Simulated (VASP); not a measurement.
# FeClO (Pmmn) in VASP: single point with PBE

Aim: the single point of FeClO with PBE.

Program: VASP 6.6.1. These are calculated values, not measurements. Logs are shortened: lines on timing, memory, paths and dates and some standing lists are left out, and cuts for length are marked.

### Step 1. Starting point

Symmetry: Pmmn, No. 59, orthorhombic system. The conventional cell has a = 3.261 Å, b = 3.706 Å, c = 7.559 Å, α = 90.00°, β = 90.00°, γ = 90.00°. Fe (site symmetry mm2) has 4 O at 1.86 to 2.12 Å as nearest neighbours. Around O (site symmetry mm2) lie 4 Fe at 1.86 to 2.12 Å. Cl (site symmetry mm2) has 2 Fe at 2.27 Å as nearest neighbours.

### Step 2. Single point, PBE, collinear spin, typed start

INCAR reads:

```
  ALGO = Fast
  EDIFF = 1E-6
  ENCUT = 520
  GGA = PE
  ISIF = 2
  ISMEAR = -1
  ISPIN = 2
  LASPH = T
  LCHARG = F
  LMAXMIX = 4
  LORBIT = 11
  LREAL = F
  LWAVE = F
  MAGMOM = -1.79 -1.79 0 0 0 0
  NBANDS = 34
  NELM = 150
  PREC = Accurate
  SIGMA = 0.1
```

KPOINTS reads:

```
k-points
0
Gamma
  5 6 3
```

POSCAR reads:

```
FeClO
1.0
    3.7056097000      0.0000000000      0.0000000000
    0.0000000000      3.2609365400      0.0000000000
    0.0000000000      0.0000000000      7.5594437900
Fe O Cl
2 2 2
Direct
    0.0000000000      0.5000000000      0.0970000000
    0.5000000000      0.0000000000      0.9030000000
    0.0000000000      0.0000000000      0.9170000000
    0.5000000000      0.5000000000      0.0830000000
    0.0000000000      0.0000000000      0.3050000000
    0.5000000000      0.5000000000      0.6950000000
```

Potentials or basis: VASP PAW PBE potentials, release 64 (Fe, O, Cl).

Launch:

```sh
> cat potpaw_PBE.64/Fe/POTCAR potpaw_PBE.64/O/POTCAR potpaw_PBE.64/Cl/POTCAR > POTCAR
> mpirun -np 1 vasp_std > vasp.out
```

OUTCAR:

```text
EDIFF = 1E-6
   ENCUT = 520
   GGA = PE
   ISIF = 2
   ISMEAR = -1
   ISPIN = 2
   LASPH = T
   LORBIT = 11
   LREAL = F
   NELM = 150
   PREC = Accurate

 ion  position               nearest neighbor table
   1  0.000  0.500  0.097-   4 1.86   4 1.86   3 2.12   3 2.12   5 2.27   5 2.27   2 2.87   2 2.87
                             2 2.87   2 2.87
   2  0.500  0.000  0.903-   3 1.86   3 1.86   4 2.12   4 2.12   6 2.27   6 2.27   1 2.87   1 2.87
                             1 2.87   1 2.87
   3  0.000  0.000  0.917-   2 1.86   2 1.86   1 2.12   1 2.12
   4  0.500  0.500  0.083-   1 1.86   1 1.86   2 2.12   2 2.12
   5  0.000  0.000  0.305-   1 2.27   1 2.27
   6  0.500  0.500  0.695-   2 2.27   2 2.27

  LATTYP: Found a simple orthorhombic cell.
 ALAT       =     3.2609365400
 B/A-ratio  =     1.1363636350
 C/A-ratio  =     2.3181818160

  Lattice vectors:

 A1 = (   0.0000000000,  -3.2609365400,   0.0000000000)
 A2 = (   3.7056097000,   0.0000000000,   0.0000000000)
 A3 = (   0.0000000000,   0.0000000000,   7.5594437900)

Analysis of symmetry for initial positions (statically):
=====================================================================
 Subroutine PRICEL returns:
 Original cell was already a primitive cell.

 Routine SETGRP: Setting up the symmetry group for a
 simple orthorhombic supercell.

 Subroutine GETGRP returns: Found  8 space group operations
 (whereof  4 operations were pure point group operations)
 out of a pool of  8 trial point group operations.

The static configuration has the point symmetry C_2v.
 The point group associated with its full space group is D_2h.

Analysis of symmetry for dynamics (positions and initial velocities):
=====================================================================
 Subroutine PRICEL returns:
 Original cell was already a primitive cell.

 Routine SETGRP: Setting up the symmetry group for a
 simple orthorhombic supercell.

 Subroutine GETGRP returns: Found  8 space group operations
 (whereof  4 operations were pure point group operations)
 out of a pool of  8 trial point group operations.

The dynamic configuration has the point symmetry C_2v.
 The point group associated with its full space group is D_2h.

Analysis of structural, dynamic, and magnetic symmetry:
=====================================================================
 Subroutine PRICEL returns:
 Original cell was already a primitive cell.

 Routine SETGRP: Setting up the symmetry group for a
 simple orthorhombic supercell.
[... 148 lines left out ...]
 maximum number of plane-waves:      2482
 NGX is ok and might be reduce to    28
   NGX = 13   NGY = 13   NGZ = 29

 number of electron      42.0000000 magnetization      -6.7880149

 Free energy of the ion-electron system (eV)
  ---------------------------------------------------
  ext. energy  EPLUGINS =         0.00000000
  ---------------------------------------------------
  free energy    TOTEN  =       -35.14145520 eV

  energy without entropy =      -34.94050112  energy(sigma->0) =      -35.04097816

 E-fermi :   2.8310     XC(G=0):  -9.8590

 val. band max:        2.7892494904   @ k =   0.2000   0.0000   0.0000
 cond. band min:       2.8331805914   @ k =   0.2000   0.5000   0.0000
 fundamental gap:      0.0439311010
 Fermi energy:         2.8310362536

 spin component 1

 k-point     1 :       0.0000    0.0000    0.0000
  band No.  band energies     occupation
      1     -16.8726      1.00000
      2     -15.7635      1.00000
      3     -12.4073      1.00000
      4     -12.3974      1.00000
      5      -3.1503      1.00000
      6      -2.4494      1.00000
[... 853 lines left out ...]
     32      13.1762      0.00000
     33      14.3025      0.00000
 Fermi energy:         2.8310362536

 spin component 2

 k-point     1 :       0.0000    0.0000    0.0000
  band No.  band energies     occupation
      1     -17.2516      1.00000
      2     -16.1769      1.00000
      3     -12.5969      1.00000
      4     -12.5873      1.00000
      5      -3.5330      1.00000
      6      -3.2245      1.00000
[... 853 lines left out ...]
     32      12.7989      0.00000
     33      13.7366      0.00000
 [bands above 33 left out]

------------------------ aborting loop because EDIFF is reached ----------------------------------------

  FORCE on cell =-STRESS in cart. coord.  units (eV):
  Direction    XX          YY          ZZ          XY          YZ          ZX
  --------------------------------------------------------------------------------------
  -------------------------------------------------------------------------------------
  Total        6.0782670      3.8699396      5.4855008      0.0000000      0.0000000      0.0000000
  in kB      106.6101346     67.8770410     96.2132751      0.0000000      0.0000000      0.0000000
  external PRESSURE =      90.2334836 kB  Pullay stress =       0.0000000 kB

 VOLUME and BASIS-vectors are now :
 -----------------------------------------------------------------------------
  energy-cutoff  :      520.00
  volume of cell :       91.35
      direct lattice vectors                 reciprocal lattice vectors
     3.705609700  0.000000000  0.000000000     0.269861124  0.000000000  0.000000000
     0.000000000  3.260936540  0.000000000     0.000000000  0.306660368  0.000000000
     0.000000000  0.000000000  7.559443790     0.000000000  0.000000000  0.132284865

 POSITION                                       TOTAL-FORCE (eV/Angst)
 -----------------------------------------------------------------------------------
      0.00000      1.63047      0.73327         0.000000      0.000000      0.228741
      1.85280      0.00000      6.82618         0.000000      0.000000     -0.228741
      0.00000      0.00000      6.93201         0.000000      0.000000      0.559012
      1.85280      1.63047      0.62743         0.000000      0.000000     -0.559012
      0.00000      0.00000      2.30563         0.000000      0.000000      1.176254
      1.85280      1.63047      5.25381         0.000000      0.000000     -1.176254
 -----------------------------------------------------------------------------------
    total drift:                                0.000000      0.000000      0.000000

  FREE ENERGIE OF THE ION-ELECTRON SYSTEM (eV)
  ---------------------------------------------------
  free  energy   TOTEN  =       -35.1414551970 eV

  energy  without entropy=      -34.9405011209  energy(sigma->0) =      -35.04097816

 total charge

# of ion       s       p       d       tot
------------------------------------------
    1        0.393   0.586   6.122   7.100
    2        0.393   0.586   6.122   7.100
    3        1.576   3.436   0.000   5.012
    4        1.576   3.436   0.000   5.012
    5        1.610   3.511   0.000   5.122
    6        1.610   3.511   0.000   5.122
--------------------------------------------------
tot          7.159  15.065  12.244  34.468

 magnetization (x)

# of ion       s       p       d       tot
------------------------------------------
    1       -0.017  -0.019  -2.905  -2.941
    2       -0.017  -0.019  -2.905  -2.941
    3       -0.018  -0.174   0.000  -0.193
    4       -0.018  -0.174   0.000  -0.193
    5       -0.008  -0.116   0.000  -0.124
    6       -0.008  -0.116   0.000  -0.124
--------------------------------------------------
tot         -0.087  -0.618  -5.811  -6.516
```

stdout:

```text
POSCAR found type information on POSCAR FeO Cl
 POSCAR found :  3 types and       6 ions
 scaLAPACK will be used
 LDA part: xc-table for (Slater+PW92), standard interpolation
 POSCAR, INCAR and KPOINTS ok, starting setup
 FFT: planning ... GRIDC
 FFT: planning ... GRID_SOFT
 FFT: planning ... GRID
 WAVECAR not read
 entering main loop
```

It took 6.8 min on 1 thread of Intel Xeon Platinum 8375C at 2.90GHz (Ice Lake), shared host; peak memory 0.28 GiB.

Results:

* Free energy: -35.1415 eV
* Pressure: 9.0 GPa
* Largest force: 1.176 eV/Å
* Band gap on the k mesh: none (metal or under the smearing width)
* Net moment: -6.79 μB per cell
* Site moments: Fe -2.94; O -0.19; Cl -0.12 μB
* Valence electrons inside the program's atomic spheres: Fe 7.10; O 5.01; Cl 5.12

Forces on the atoms (eV/Å):
```
Fe   0.000  0.000  0.229
Fe   0.000  0.000 -0.229
O    0.000  0.000  0.559
O    0.000  0.000 -0.559
Cl   0.000  0.000  1.176
Cl   0.000  0.000 -1.176
```

Caveat: this functional lacks dispersion, which binds the layers, so the pressure and a relaxed spacing across them are unreliable; semilocal functionals often make such compounds metallic where correlation or magnetic order opens a gap, which also shifts bond lengths; forces of over 1 eV/Å show positions far from the minimum, so gaps and moduli don't describe the material at rest.
